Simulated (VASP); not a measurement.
# A VASP study of CdGeAs2 (PBEsol): structure first, properties next

How well does PBEsol reproduce what experiment finds for CdGeAs2? The cell is relaxed first, and properties follow on it. The steps: relaxing cell and atoms (PBEsol), second relaxation, single point with fields (PBEsol), band structure (PBEsol), total and projected DOS (PBEsol), zone-centre phonons (PBEsol) and electric field gradients (PBEsol). The start is a computed cell from the Materials Project.

Main program and level: VASP 6.6.1; PBEsol; plane waves and PAW (Cd, Ge_d, As).

**What experiment says.**

For CdGeAs2, tetragonal chalcopyrite (undoped vertical Bridgman crystal), “Homogeneous limit of Cd(1-x)Mn(x)GeAs(2) alloy: electrical and magnetic properties” (2014, arxiv:1401.4037) gives, by high-resolution XRD, Rietveld refinement: lattice constant a (a of pure CdGeAs2) 5.9452 ± 0.0002 Å; lattice constant c (c of pure CdGeAs2) 11.2153 ± 0.0003 Å.

## 1. Set-up

Before any relaxation, the start is as follows. It takes space group I-42d (No. 122, tetragonal). Conventional cell: a = 5.978 Å, b = 5.978 Å, c = 11.329 Å, α = 90.00°, β = 90.00°, γ = 90.00°. Nearest to Cd lie 4 As at 2.65 Å. Nearest to Ge lie 4 As at 2.45 Å. Nearest to As lie 2 Ge at 2.45 Å and 2 Cd at 2.65 Å. Farther neighbours are not listed.

As a file:

```xyz
8
Lattice="-2.9889 2.9889 5.6643 2.9889 -2.9889 5.6643 2.9889 2.9889 -5.6643" Properties=species:S:1:pos:R:3 pbc="T T T"
Cd    2.9889    0.0000    2.8321
Cd    0.0000    0.0000    5.6643
Ge    0.0000    0.0000    0.0000
Ge    0.0000    2.9889    2.8321
As    1.3224    4.4833    1.4161
As    1.4944    1.6665    4.2482
As    1.6665   -1.4944    7.0804
As    1.4944    1.3224   -1.4161
```

## 2. Relaxing cell and atoms (PBEsol)

Properties are meant for the cell that this level of theory prefers, so cell and atoms are relaxed first (ISIF = 3) until forces and stress are small; EDIFFG sets the threshold. PBEsol restores the gradient expansion of exchange and is tuned for the cells of solids.

Contents of INCAR:

```
SYSTEM = CdGeAs2
PREC = Accurate
ENCUT = 410
EDIFF = 1E-06
NELM = 100
ISMEAR = 0
SIGMA = 0.05
LREAL = .FALSE.
ALGO = Normal
GGA = PS
NBANDS = 44
LORBIT = 11
LWAVE = .FALSE.
LCHARG = .FALSE.
KPAR = 4
IBRION = 2
NSW = 60
ISIF = 3
EDIFFG = -0.01
```

Contents of POSCAR:

```
CdGeAs2
1.0
   -2.9888745628      2.9888745628      5.6642966801
    2.9888745628     -2.9888745628      5.6642966801
    2.9888745628      2.9888745628     -5.6642966801
Cd Ge As
2 2 4
Direct
    0.2500000000      0.7500000000      0.5000000000
    0.5000000000      0.5000000000      0.0000000000
    0.0000000000      0.0000000000      0.0000000000
    0.7500000000      0.2500000000      0.5000000000
    0.8750000000      0.3462175700      0.9712175700
    0.6537824300      0.6250000000      0.5287824300
    0.3750000000      0.9037824300      0.0287824300
    0.0962175700      0.1250000000      0.4712175700
```

Contents of KPOINTS:

```
Automatic mesh
0
Gamma
5 5 5
0 0 0
```

PAW data sets: Cd, Ge_d and As (PBE family, release 64).

The run is started by

```bash
mpirun -np 4 vasp_std
```

Output:

```text
[banner, memory and clock lines left out]
running    4 mpi-ranks, on    1 nodes
 distrk:  each k-point on    1 cores,    4 groups
 distr:  one band on    1 cores,    1 groups

 POSCAR found type information on POSCAR CdGeAs
 POSCAR found :  3 types and       8 ions
|                                                                             |
|               ----> ADVICE to this user running VASP <----                  |
|                                                                             |
|     You enforced a specific xc type in the INCAR file but a different       |
|     [... a line on the potential file left out ...]
|     I HOPE YOU KNOW WHAT YOU ARE DOING!                                     |
|                                                                             |

 LDA part: xc-table for (Slater+PW92), standard interpolation
 POSCAR, INCAR and KPOINTS ok, starting setup
 FFT: planning ... GRIDC
 FFT: planning ... GRID_SOFT
 FFT: planning ... GRID
 WAVECAR not read
 entering main loop
       N       E                     dE             d eps       ncg     rms          rms(c)
DAV:   1     0.630162766691E+03    0.63016E+03   -0.29408E+04  2004   0.232E+03
DAV:   2     0.635614120677E+02   -0.56660E+03   -0.54941E+03  1592   0.719E+02
DAV:   3    -0.288516070965E+02   -0.92413E+02   -0.91155E+02  1828   0.166E+02
DAV:   4    -0.340062615007E+02   -0.51547E+01   -0.51373E+01  1864   0.458E+01
DAV:   5    -0.341140295435E+02   -0.10777E+00   -0.10769E+00  1876   0.679E+00    0.835E+00
DAV:   6    -0.332220792034E+02    0.89195E+00   -0.19646E+00  1836   0.117E+01    0.648E+00
DAV:   7    -0.331238915133E+02    0.98188E-01   -0.77295E-01  1888   0.367E+00    0.274E+00
DAV:   8    -0.331144238366E+02    0.94677E-02   -0.10017E-01  1772   0.256E+00    0.536E-01
DAV:   9    -0.331132518327E+02    0.11720E-02   -0.16540E-02  1832   0.126E+00    0.118E-01
DAV:  10    -0.331129913706E+02    0.26046E-03   -0.18987E-03  1752   0.373E-01    0.480E-02
DAV:  11    -0.331130930128E+02   -0.10164E-03   -0.75254E-04  1904   0.148E-01    0.348E-02
DAV:  12    -0.331130630800E+02    0.29933E-04   -0.18249E-04  1576   0.101E-01    0.148E-02
DAV:  13    -0.331130678434E+02   -0.47634E-05   -0.10565E-05  1620   0.243E-02    0.797E-03
DAV:  14    -0.331130657322E+02    0.21111E-05   -0.78801E-06  1700   0.223E-02    0.838E-04
DAV:  15    -0.331130657548E+02   -0.22545E-07   -0.13077E-06  1128   0.503E-03
   1 F= -.33113066E+02 E0= -.33113062E+02  d E =-.331131E+02
 curvature:   0.00 expect dE= 0.000E+00 dE for cont linesearch  0.000E+00
 trial: gam= 0.00000 g(F)=  0.537E-02 g(S)=  0.165E-01 ort = 0.000E+00 (trialstep = 0.100E+01)
 search vector abs. value=  0.218E-01
 bond charge predicted
       N       E                     dE             d eps       ncg     rms          rms(c)
DAV:   1    -0.333167002881E+02   -0.20363E+00   -0.36305E+00  1896   0.193E+01    0.287E+00
DAV:   2    -0.331571129557E+02    0.15959E+00   -0.40148E-01  1836   0.716E+00    0.118E+00
DAV:   3    -0.331291059467E+02    0.28007E-01   -0.57163E-02  1888   0.209E+00    0.808E-01
DAV:   4    -0.331232164454E+02    0.58895E-02   -0.11227E-02  1800   0.764E-01    0.194E-01
DAV:   5    -0.331228004881E+02    0.41596E-03   -0.29988E-03  1816   0.525E-01    0.966E-02
DAV:   6    -0.331228031568E+02   -0.26687E-05   -0.49937E-04  1856   0.154E-01    0.263E-02
DAV:   7    -0.331227894211E+02    0.13736E-04   -0.36686E-05  1736   0.484E-02    0.154E-02
DAV:   8    -0.331227888529E+02    0.56818E-06   -0.11905E-05  1664   0.188E-02    0.431E-03
DAV:   9    -0.331227888947E+02   -0.41819E-07   -0.94116E-07   952   0.611E-03
   2 F= -.33122789E+02 E0= -.33122786E+02  d E =-.972314E-02
[...]
3 F= -.33122924E+02 E0= -.33122922E+02  d E =-.985845E-02
[...]
4 F= -.33125323E+02 E0= -.33125321E+02  d E =-.239871E-02
[...]
5 F= -.33125891E+02 E0= -.33125889E+02  d E =-.296699E-02
[...]
6 F= -.33125891E+02 E0= -.33125889E+02  d E =-.296691E-02
 curvature:  -1.02 expect dE=-0.546E-04 dE for cont linesearch -0.411E-06
 ZBRENT: bracketing found
 ZBRENT: accuracy reached
 trial: gam= 0.01903 g(F)=  0.113E-05 g(S)=  0.524E-04 ort =-0.399E-04 (trialstep = 0.114E+01)
 search vector abs. value=  0.535E-04
 bond charge predicted
       N       E                     dE             d eps       ncg     rms          rms(c)
DAV:   1    -0.331260824591E+02   -0.19109E-03   -0.58232E-03  1756   0.466E-01    0.796E-02
DAV:   2    -0.331259894154E+02    0.93044E-04   -0.17094E-04  2008   0.139E-01    0.457E-02
DAV:   3    -0.331259437618E+02    0.45654E-04   -0.43707E-05  2128   0.589E-02    0.148E-02
DAV:   4    -0.331259413322E+02    0.24296E-05   -0.11462E-05  1900   0.258E-02    0.425E-03
DAV:   5    -0.331259413549E+02   -0.22668E-07   -0.13312E-06  1024   0.108E-02
   7 F= -.33125941E+02 E0= -.33125939E+02  d E =-.502418E-04
 trial-energy change:   -0.000050  1 .order   -0.000050   -0.000060   -0.000039
 step:   3.2845(harm=  3.2845)  dis= 0.00004  next Energy=   -33.125978 (dE=-0.867E-04)
 reached required accuracy - stopping structural energy minimisation
```

Wall time 2 min (4 MPI ranks of AMD EPYC 9R45, shared host); peak memory 1.5 GiB.

The logs omit lines about the potential files and the build; timing stands in the text.

From OUTCAR (step 2):

```text
ion  position               nearest neighbor table
   1  0.250  0.750  0.500-   7 2.65   6 2.65   8 2.65   5 2.65
   2  0.500  0.500  0.000-   6 2.65   5 2.65   7 2.65   8 2.65
   3  0.000  0.000  0.000-   6 2.45   5 2.45   7 2.45   8 2.45
   4  0.750  0.250  0.500-   7 2.45   6 2.45   5 2.45   8 2.45
   5  0.875  0.346  0.971-   3 2.45   4 2.45   1 2.65   2 2.65
   6  0.654  0.625  0.529-   3 2.45   4 2.45   1 2.65   2 2.65
   7  0.375  0.904  0.029-   4 2.45   3 2.45   2 2.65   1 2.65
   8  0.096  0.125  0.471-   3 2.45   4 2.45   2 2.65   1 2.65

  LATTYP: Found a body centered tetragonal cell.
 ALAT       =     5.9777491256
 C/A-ratio  =     1.8951269319

 Subroutine GETGRP returns: Found  8 space group operations
 (whereof  4 operations were pure point group operations)

The static configuration has the point symmetry S_4 .
 The point group associated with its full space group is D_2d.

 Found     18 irreducible k-points:

   k-points           NKPTS =     18   k-points in BZ     NKDIM =     18   number of bands    NBANDS=     44

   dimension x,y,z NGX =    48 NGY =   48 NGZ =   48
   dimension x,y,z NGXF=    96 NGYF=   96 NGZF=   96

   ENCUT  =  410.0 eV  30.13 Ry    5.49 a.u.  11.67 11.67 11.67*2*pi/ulx,y,z

   NELECT =      72.0000    total number of electrons

 k-points in reciprocal lattice and weights: Automatic mesh
   0.00000000  0.00000000  0.00000000       0.008
   0.20000000 -0.00000000  0.00000000       0.064
   0.40000000 -0.00000000  0.00000000       0.064
   0.20000000  0.20000000  0.00000000       0.064
   0.40000000  0.20000000  0.00000000       0.128
  -0.40000000  0.20000000  0.00000000       0.128
  -0.20000000  0.20000000  0.00000000       0.032
   0.40000000  0.40000000  0.00000000       0.064
  -0.40000000  0.40000000  0.00000000       0.032
[...]
-0.40000000  0.40000000  0.40000000       0.032
  -0.40000000 -0.40000000  0.40000000       0.016

 average (electrostatic) potential at core
       1 -38.4678       2 -38.4678       3 -76.2878       4 -76.2878       5 -51.2319
       6 -51.2319       7 -51.2319       8 -51.2319

 E-fermi :   2.9314

 k-point     1 :       0.0000    0.0000    0.0000
  band No.  band energies     occupation
    ...
     32       0.7316      2.00000
     33       0.7316      2.00000
     34       2.7259      2.00000
     35       2.8167      1.99882
     36       2.8167      1.99882
     37       3.0386      0.00243
     38       4.1631      0.00000
     39       4.5895      0.00000
     40       5.8088      0.00000
     41       5.8088      0.00000
    ...

 k-point     2 :       0.2000   -0.0000    0.0000
  band No.  band energies     occupation
    ...
     32       0.7128      2.00000
     33       0.8258      2.00000
     34       1.2176      2.00000
     35       2.3606      2.00000
     36       2.7736      1.99999
     37       4.1464      0.00000
     38       4.7730      0.00000
     39       5.1055      0.00000
     40       5.4831      0.00000
     41       5.8150      0.00000
    ...

 k-point     3 :       0.4000   -0.0000    0.0000
  band No.  band energies     occupation
    ...
     32       0.2796      2.00000
     33       0.7033      2.00000
     34       1.5099      2.00000
     35       1.6513      2.00000
     36       2.3737      2.00000
     37       4.6393      0.00000
     38       4.8553      0.00000
     39       5.5432      0.00000
     40       6.1613      0.00000
     41       6.3791      0.00000
    ...

  Total       -0.0247527     -0.0247527      0.0507020      0.0000000      0.0000000      0.0000000
  in kB       -0.1985436     -0.1985436      0.4066847      0.0000000      0.0000000      0.0000000
  external PRESSURE =       0.0031992 kB  Pullay stress =       0.0000000 kB

  energy-cutoff  :      410.00
  volume of cell :      199.75
      direct lattice vectors                 reciprocal lattice vectors
    -2.974257874  2.974257874  5.644957575     0.000000000  0.168109162  0.088574625
     2.974257874 -2.974257874  5.644957575     0.168109162  0.000000000  0.088574625
     2.974257874  2.974257874 -5.644957575     0.168109162  0.168109162  0.000000000

 POSITION                                       TOTAL-FORCE (eV/Angst)
 -----------------------------------------------------------------------------------
      2.97426      0.00000      2.82248        -0.000000     -0.000000     -0.000000
      0.00000      0.00000      5.64496        -0.000000      0.000000     -0.000000
      0.00000     -0.00000      0.00000        -0.000000     -0.000000      0.000000
      0.00000      2.97426      2.82248        -0.000000      0.000000      0.000000
      1.33518      4.46139      1.41124        -0.001726     -0.000000      0.000000
      1.48713      1.63908      4.23372        -0.000000      0.001726     -0.000000
      1.63908     -1.48713      7.05620         0.001726      0.000000     -0.000000
      1.48713      1.33518     -1.41124        -0.000000     -0.001726      0.000000
 -----------------------------------------------------------------------------------
    total drift:                               -0.000007     -0.000007     -0.000001

  FREE ENERGIE OF THE ION-ELECTRON SYSTEM (eV)
  ---------------------------------------------------
  free  energy   TOTEN  =       -33.1259413549 eV

  energy  without entropy=      -33.1259366446  energy(sigma->0) =      -33.12593900

 reached required accuracy - stopping structural energy minimisation

 total charge
# of ion       s       p       d       tot
------------------------------------------
    1        0.500   0.368   9.505  10.372
    2        0.500   0.368   9.505  10.372
    3        1.129   1.152  10.056  12.337
    4        1.129   1.152  10.056  12.337
    5        1.234   1.524   0.032   2.790
    6        1.234   1.524   0.032   2.790
    7        1.234   1.524   0.032   2.790
    8        1.234   1.524   0.032   2.790
--------------------------------------------------
tot          8.193   9.135  39.250  56.578

[... 3 further parts left out ...]
```

CONTCAR:

```
CdGeAs2
   1.00000000000000
    -2.9742578740892358    2.9742578740892358    5.6449575745982887
     2.9742578740892358   -2.9742578740892358    5.6449575745982887
     2.9742578740892358    2.9742578740892358   -5.6449575745982887
  Cd              Ge              As
     2     2     4
Direct
     0.2500000000000000    0.7500000000000000    0.5000000000000000
     0.5000000000000000    0.5000000000000000    0.0000000000000000
     0.0000000000000000    0.0000000000000000    0.0000000000000000
     0.7500000000000000    0.2500000000000000    0.5000000000000000
     0.8750000000000000    0.3494556531667275    0.9744556531667274
     0.6505443468332726    0.6250000000000000    0.5255443468332726
     0.3750000000000000    0.9005443468332726    0.0255443468332725
     0.0994556531667276    0.1250000000000000    0.4744556531667275
```

The gap is read on the k-mesh alone, so it is an upper bound where the band edges lie off the mesh. The PAW data sets were made with PBE, which is usual practice but a small mismatch for other functionals. The run keeps the 8 symmetry operations of its start, so it cannot find a distortion of lower symmetry.

The steps of the relaxation:

```csv
step,energy less that of the first step (eV),largest force (eV/Å),pressure (GPa),volume (Å³)
1,0.0000,0.1668,-0.75,202.41
2,-0.0097,0.1089,0.28,198.93
3,-0.0099,0.1152,0.18,199.29
4,-0.0123,0.0497,0.07,199.52
5,-0.0128,0.0002,0.01,199.70
6,-0.0128,0.0024,0.01,199.71
7,-0.0129,0.0017,0.00,199.75
```

```csv
"conventional cell, symmetrised",before,after,change
a (Å),5.978,5.949,-0.5 %
b (Å),5.978,5.949,-0.5 %
c (Å),11.329,11.290,-0.3 %
volume (Å³/atom),25.30,24.97,-1.3 %
```

The atoms that moved most (Å, as changes of fractional coordinates times the final cell):

```csv
atom,dx,dy,dz,length
As6,0.000,-0.019,0.000,0.019
As5,0.019,0.000,0.000,0.019
As8,0.000,0.019,0.000,0.019
As7,-0.019,0.000,0.000,0.019
```

The relaxed structure:

```xyz
8
Lattice="-2.9743 2.9743 5.6450 2.9743 -2.9743 5.6450 2.9743 2.9743 -5.6450" Properties=species:S:1:pos:R:3 pbc="T T T"
Cd    2.9743    0.0000    2.8225
Cd    0.0000    0.0000    5.6450
Ge    0.0000    0.0000    0.0000
Ge    0.0000    2.9743    2.8225
As    1.3352    4.4614    1.4112
As    1.4871    1.6391    4.2337
As    1.6391   -1.4871    7.0562
As    1.4871    1.3352   -1.4112
```

Numbers from this step:

| Item | Value |
| --- | --- |
| electrons | 72 |
| bands | 44 |
| irreducible k-points | 18 |
| symmetry operations | 8 |
| free energy (TOTEN) | -33.13 eV |
| Fermi energy | 2.931 eV |
| pressure | 3.20e-4 GPa |
| metallic | no |
| valence top at k | 0, 0, 0 |
| conduction bottom at k | 0, 0, 0 |
| least direct gap at k | 0, 0, 0 |
| SCF cycles over all ionic steps | 50 |
| gap on the k-mesh | 0.2219 eV |
| least direct gap on the k-mesh | 0.2219 eV |

It ends with a largest force of 0.002 eV/Å and a pressure of 0.00 GPa.

(Part 1 of 6 ends here.)

[Lines on the potential files, build, host, timing and source positions are cut from VASP's logs without a mark.]

[Logs are printed without paths, hosts, clocks, repeated set-up lines and the standing remarks that a program may print on its own settings, such as how far it seeks lower states.]

[Hosts, paths, dates, database ids (printed as entryN), source tags and the programs' standing remarks are cut or masked in the printed files.]

[A measured line is paired with the nearest computed mode of its activity, which favours agreement.]

[In band tables of VASP the shares of atoms and orbitals are scaled to a sum of 1 inside the atoms' spheres.]
